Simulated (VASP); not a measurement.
# PIr2 (Fm-3m) in VASP: single point with r2SCAN

Aim: the single point of PIr2 with r2SCAN.

All numbers are computed with VASP 6.6.1; they aren't measurements. Logs are shortened: lines on timing, memory, paths and dates and some standing lists are left out, and cuts for length are marked.

## Step 1: The cell of the first run

Symmetry: Fm-3m, No. 225, cubic system. The conventional cell has a = 5.507 Å, b = 5.507 Å, c = 5.507 Å, α = 90.00°, β = 90.00°, γ = 90.00°. Ir (site symmetry -43m) has 4 P at 2.38 Å and 6 Ir at 2.75 Å within 3.2 Å. P (site symmetry m-3m) has 8 Ir at 2.38 Å within 3.2 Å.

## Step 2: Single point, r2SCAN

POSCAR

```
PIr2
1.0
    0.0000000000      2.7536076200      2.7536076200
    2.7536076200      0.0000000000      2.7536076200
    2.7536076200      2.7536076200      0.0000000000
Ir P
2 1
Direct
    0.2500000000      0.2500000000      0.2500000000
    0.7500000000      0.7500000000      0.7500000000
    0.0000000000      0.0000000000      0.0000000000
```

INCAR.step1

```
PREC = Accurate
ENCUT = 620
ISMEAR = 0
SIGMA = 0.0941
LREAL = False
LASPH = True
NELM = 120
NBANDS = 26
GGA = PE
ALGO = Normal
EDIFF = 1E-5
LWAVE = True
LCHARG = False
GGA_COMPAT = False
```

INCAR.step2

```
PREC = Accurate
ENCUT = 620
EDIFF = 1E-6
ISMEAR = 0
SIGMA = 0.0941
LREAL = False
LASPH = True
NELM = 120
ALGO = Normal
ISIF = 2
LWAVE = False
LCHARG = False
METAGGA = R2SCAN
LMIXTAU = True
NBANDS = 26
ISTART = 1
GGA_COMPAT = False
```

KPOINTS

```
Automatic mesh
0
Gamma
  11 11 11
```

Potentials or basis: VASP PAW PBE potentials, release 64 (Ir_sv_GW, P).

Launch:

```bash
$ cat potpaw_PBE.64/Ir_sv_GW/POTCAR potpaw_PBE.64/P/POTCAR > POTCAR
$ cp INCAR.step1 INCAR
$ mpirun -np 1 vasp_std > vasp.out
$ cp INCAR.step2 INCAR
$ mpirun -np 1 vasp_std > vasp.out
```

OUTCAR:

```text
PREC = Accurate
   ENCUT = 620
   EDIFF = 1E-6
   ISMEAR = 0
   LREAL = False
   LASPH = True
   NELM = 120
   ISIF = 2
   METAGGA = R2SCAN
   ISTART = 1

 ion  position               nearest neighbor table
   1  0.250  0.250  0.250-   3 2.38   3 2.38   3 2.38   3 2.38   2 2.75   2 2.75   2 2.75   2 2.75
                             2 2.75   2 2.75
   2  0.750  0.750  0.750-   3 2.38   3 2.38   3 2.38   3 2.38   1 2.75   1 2.75   1 2.75   1 2.75
                             1 2.75   1 2.75
   3  0.000  0.000  0.000-   2 2.38   2 2.38   2 2.38   1 2.38   2 2.38   1 2.38   1 2.38   1 2.38

  LATTYP: Found a face centered cubic cell.
 ALAT       =     5.5072152400

  Lattice vectors:

 A1 = (   0.0000000000,   2.7536076200,   2.7536076200)
 A2 = (   2.7536076200,   0.0000000000,   2.7536076200)
 A3 = (   2.7536076200,   2.7536076200,   0.0000000000)

Analysis of symmetry for initial positions (statically):
=====================================================================
 Subroutine PRICEL returns:
 Original cell was already a primitive cell.

 Routine SETGRP: Setting up the symmetry group for a
 face centered cubic supercell.

 Subroutine GETGRP returns: Found 48 space group operations
 (whereof 48 operations were pure point group operations)
 out of a pool of 48 trial point group operations.

The static configuration has the point symmetry O_h .

Analysis of symmetry for dynamics (positions and initial velocities):
=====================================================================
 Subroutine PRICEL returns:
 Original cell was already a primitive cell.

 Routine SETGRP: Setting up the symmetry group for a
 face centered cubic supercell.

 Subroutine GETGRP returns: Found 48 space group operations
 (whereof 48 operations were pure point group operations)
 out of a pool of 48 trial point group operations.

The dynamic configuration has the point symmetry O_h .

 Subroutine INISYM returns: Found 48 space group operations
 (whereof 48 operations are pure point group operations),
 and found     1 'primitive' translations

----------------------------------------------------------------------------------------

                                     Primitive cell

  volume of cell :      41.7577

  direct lattice vectors                    reciprocal lattice vectors
     0.000000000  2.753607620  2.753607620    -0.181579974  0.181579974  0.181579974
     2.753607620  0.000000000  2.753607620     0.181579974 -0.181579974  0.181579974
     2.753607620  2.753607620  0.000000000     0.181579974  0.181579974 -0.181579974

  length of vectors
     3.894189242  3.894189242  3.894189242     0.314505741  0.314505741  0.314505741

  position of ions in fractional coordinates (direct lattice)
     0.250000000  0.250000000  0.250000000
     0.750000000  0.750000000  0.750000000
     0.000000000  0.000000000  0.000000000

  ion indices of the primitive-cell ions
   primitive index   ion index
                 1           1
                 2           2
                 3           3

----------------------------------------------------------------------------------------

 KPOINTS: Automatic mesh

Automatic generation of k-mesh.
 Grid dimensions read from file:
 generate k-points for:   11   11   11

 Generating k-lattice:

  Cartesian coordinates                     Fractional coordinates (reciprocal lattice)
    -0.016507270  0.016507270  0.016507270     0.090909091  0.000000000  0.000000000
     0.016507270 -0.016507270  0.016507270     0.000000000  0.090909091  0.000000000
     0.016507270  0.016507270 -0.016507270     0.000000000  0.000000000  0.090909091

  Length of vectors
     0.028591431  0.028591431  0.028591431

  Shift w.r.t. Gamma in fractional coordinates (k-lattice)
     0.000000000  0.000000000  0.000000000

 Subroutine IBZKPT returns following result:
 ===========================================

 Found     56 irreducible k-points:

 Following reciprocal coordinates:
            Coordinates               Weight
  0.000000  0.000000  0.000000      1.000000
  0.090909  0.000000  0.000000      8.000000
  0.181818  0.000000  0.000000      8.000000
  0.272727  0.000000  0.000000      8.000000
  0.363636  0.000000  0.000000      8.000000
  0.454545  0.000000  0.000000      8.000000
[... 16 lines left out ...]
 -0.272727  0.181818  0.000000     24.000000
 -0.181818  0.181818  0.000000     12.000000
 [... further k-points ...]
   k-points           NKPTS =     56   k-points in BZ     NKDIM =     56   number of bands    NBANDS=     26
   number of dos      NEDOS =    301   number of ions     NIONS =      3
   total plane-waves  NPLWV =  32768
   dimension x,y,z NGX =    32 NGY =   32 NGZ =   32
   dimension x,y,z NGXF=    64 NGYF=   64 NGZF=   64
   ions per type =               2   1
   NGX,Y,Z   is equivalent  to a cutoff of  13.66, 13.66, 13.66 a.u.
   NGXF,Y,Z  is equivalent  to a cutoff of  27.32, 27.32, 27.32 a.u.
 SYSTEM =  unknown system
   PREC   = accura    normal or accurate (medium, high low for compatibility)
   ISTART =      1    job   : 0-new  1-cont  2-samecut
   ICHARG =      0    charge: 1-file 2-atom 10-const
   ISPIN  =      1    spin polarized calculation?
   LNONCOLLINEAR =      F non collinear calculations
   LSORBIT =      F    spin-orbit coupling
   LASPH  =      T    aspherical Exc in radial PAW
   ENCUT  =  620.0 eV  45.57 Ry    6.75 a.u.   7.91  7.91  7.91*2*pi/ulx,y,z
   NELM   =    120;   NELMIN=  2; NELMDL=  0     # of ELM steps
   EDIFF  = 0.1E-05   stopping-criterion for ELM
   LREAL  =      F    real-space projection
   EDIFFG = 0.1E-04   stopping-criterion for IOM
   NSW    =      0    number of steps for IOM
   IBRION =     -1    ionic relax: 0-MD 1-quasi-New 2-CG
   NFREE  =      0    steps in history (QN), initial steepest desc. (CG)
   ISIF   =      2    stress and relaxation
   ISYM   =      2    0-nonsym 1-usesym 2-fastsym
   POTIM  = 0.5000    time-step for ionic-motion
   TEBEG  =    0.0;   TEEND  =   0.0 temperature during run
   PSTRESS=    0.0 pullay stress
   NELECT =      39.0000    total number of electrons
   NUPDOWN=      -1.0000    fix difference up-down
   EMIN   =  10.00;   EMAX   =-10.00  energy-range for DOS
   EFERMI =   0.00;   METHOD = LEGACY
   ISMEAR =     0;   SIGMA  =   0.09  broadening in eV -4-tet -1-fermi 0-gaus
   EFERMI_NEDOS =   21; number of points for ismear=-14 and -15
   IALGO  =     38    algorithm
   IMIX   =      4    mixing-type and parameters
     AMIX     =   0.40;   BMIX     =  1.00
     AMIX_MAG =   1.60;   BMIX_MAG =  1.00
  volume/ion in A,a.u.               =      13.92        93.93
  Fermi-wavevector in a.u.,A,eV,Ry     =   1.600237  3.024009 34.841235  2.560759
  Thomas-Fermi vector in A             =   2.697404
   LORBIT       =      0    0 simple, 1 ext, 2 COOP (PROOUT), +10 PAW based schemes
   METAGGA = R2SCAN    functional components
   LHFCALC =     F    Hartree Fock is set to
   AEXX    =    0.0000 exact exchange contribution
   IVDW    =     0    specifies the selected vdW correction
   LEPSILON=     F    determine dielectric tensor
   LRPA    =     F    only Hartree local field effects (RPA)
 non-spin polarized calculation
 Gauss-broadening in eV      SIGMA  =   0.09
  energy-cutoff  :      620.00
  volume of cell :       41.76
 maximum number of plane-waves:      1476
   NGX = 15   NGY = 15   NGZ = 15

 number of electron      38.9999999 magnetization

 Free energy of the ion-electron system (eV)
  ---------------------------------------------------
  ext. energy  EPLUGINS =         0.00000000
  ---------------------------------------------------
  free energy    TOTEN  =      -116.18413300 eV

  energy without entropy =     -116.18141933  energy(sigma->0) =     -116.18277616

 E-fermi :  11.8390     XC(G=0): -14.5154

 val. band max:       11.7698596889   @ k =   0.2727   0.0000   0.0000
 cond. band min:      11.8468617757   @ k =   0.3636   0.2727   0.0909
 fundamental gap:      0.0770020868
 Fermi energy:        11.8389557969

 k-point     1 :       0.0000    0.0000    0.0000
  band No.  band energies     occupation
      1     -82.6360      2.00000
      2     -82.5722      2.00000
      3     -39.0766      2.00000
      4     -39.0766      2.00000
      5     -39.0766      2.00000
      6     -38.7577      2.00000
[... 18 lines left out ...]
     25      16.9980      0.00000
     26      16.9980      0.00000

 k-point     2 :       0.0909    0.0000    0.0000
  band No.  band energies     occupation
      1     -82.6347      2.00000
      2     -82.5733      2.00000
      3     -39.0712      2.00000
      4     -39.0704      2.00000
      5     -39.0704      2.00000
      6     -38.7657      2.00000
[... 18 lines left out ...]
     25      17.6353      0.00000
     26      17.6353      0.00000

 k-point     3 :       0.1818    0.0000    0.0000
  band No.  band energies     occupation
      1     -82.6308      2.00000
      2     -82.5770      2.00000
      3     -39.0558      2.00000
      4     -39.0525      2.00000
      5     -39.0525      2.00000
      6     -38.7884      2.00000
[... 18 lines left out ...]
     25      18.7147      0.00000
     26      18.7147      0.00000

 k-point     4 :       0.2727    0.0000    0.0000
  band No.  band energies     occupation
      1     -82.6248      2.00000
      2     -82.5831      2.00000
      3     -39.0308      2.00000
      4     -39.0241      2.00000
      5     -39.0241      2.00000
      6     -38.8230      2.00000
[... 18 lines left out ...]
     25      19.6549      0.00000
     26      19.6549      0.00000
[... 496 lines left out ...]
      1     -82.6098      2.00000
      2     -82.5980      2.00000
      3     -39.1019      2.00000
      4     -38.9746      2.00000
      5     -38.9656      2.00000
      6     -38.8857      2.00000
[... 18 lines left out ...]
     25      20.7634      0.00000
     26      21.6752      0.00000

 k-point    23 :      -0.2727    0.1818    0.0000
  band No.  band energies     occupation
      1     -82.6170      2.00000
      2     -82.5907      2.00000
      3     -39.1111      2.00000
      4     -38.9338      2.00000
      5     -38.9265      2.00000
      6     -38.9250      2.00000
[... 18 lines left out ...]
     25      19.8979      0.00000
     26      22.1070      0.00000

 k-point    24 :      -0.1818    0.1818    0.0000
  band No.  band energies     occupation
      1     -82.6234      2.00000
      2     -82.5845      2.00000
      3     -39.1053      2.00000
      4     -38.9800      2.00000
      5     -38.9739      2.00000
      6     -38.8742      2.00000
[... 18 lines left out ...]
     25      19.2205      0.00000
     26      21.4307      0.00000

 [... further k-points ...]

------------------------ aborting loop because EDIFF is reached ----------------------------------------

  FORCE on cell =-STRESS in cart. coord.  units (eV):
  Direction    XX          YY          ZZ          XY          YZ          ZX
  --------------------------------------------------------------------------------------
  -------------------------------------------------------------------------------------
  Total        1.5542645      1.5542645      1.5542645      0.0000000      0.0000000     -0.0000000
  in kB       59.6347418     59.6347418     59.6347418      0.0000000      0.0000000     -0.0000000
  external PRESSURE =      59.6347418 kB  Pullay stress =       0.0000000 kB

 VOLUME and BASIS-vectors are now :
 -----------------------------------------------------------------------------
  energy-cutoff  :      620.00
  volume of cell :       41.76
      direct lattice vectors                 reciprocal lattice vectors
     0.000000000  2.753607620  2.753607620    -0.181579974  0.181579974  0.181579974
     2.753607620  0.000000000  2.753607620     0.181579974 -0.181579974  0.181579974
     2.753607620  2.753607620  0.000000000     0.181579974  0.181579974 -0.181579974

 POSITION                                       TOTAL-FORCE (eV/Angst)
 -----------------------------------------------------------------------------------
      1.37680      1.37680      1.37680         0.000000      0.000000      0.000000
      4.13041      4.13041      4.13041        -0.000000     -0.000000     -0.000000
      0.00000      0.00000      0.00000         0.000000     -0.000000     -0.000000
 -----------------------------------------------------------------------------------
    total drift:                               -0.000000     -0.000000      0.000000

  FREE ENERGIE OF THE ION-ELECTRON SYSTEM (eV)
  ---------------------------------------------------
  free  energy   TOTEN  =      -116.1841330003 eV

  energy  without entropy=     -116.1814193288  energy(sigma->0) =     -116.18277616
```

It took 3.1 min on 1 thread of Intel Xeon Platinum 8375C at 2.90GHz (Ice Lake), shared host; peak memory 0.23 GiB.

What came out:

```
Free energy            : -116.1841 eV
Pressure               : 6.0 GPa
Band gap on the k mesh : zero (an odd number of electrons rules out a gap without spin polarisation)
```

Caveat: the cell stands under pressure; the PAW data sets were made with another functional, which shifts forces and pressure a little; spin-orbit coupling is left out, which moves the levels of the heavy elements.

The gap in the log of VASP goes by the Fermi energy; the results here count the filled bands.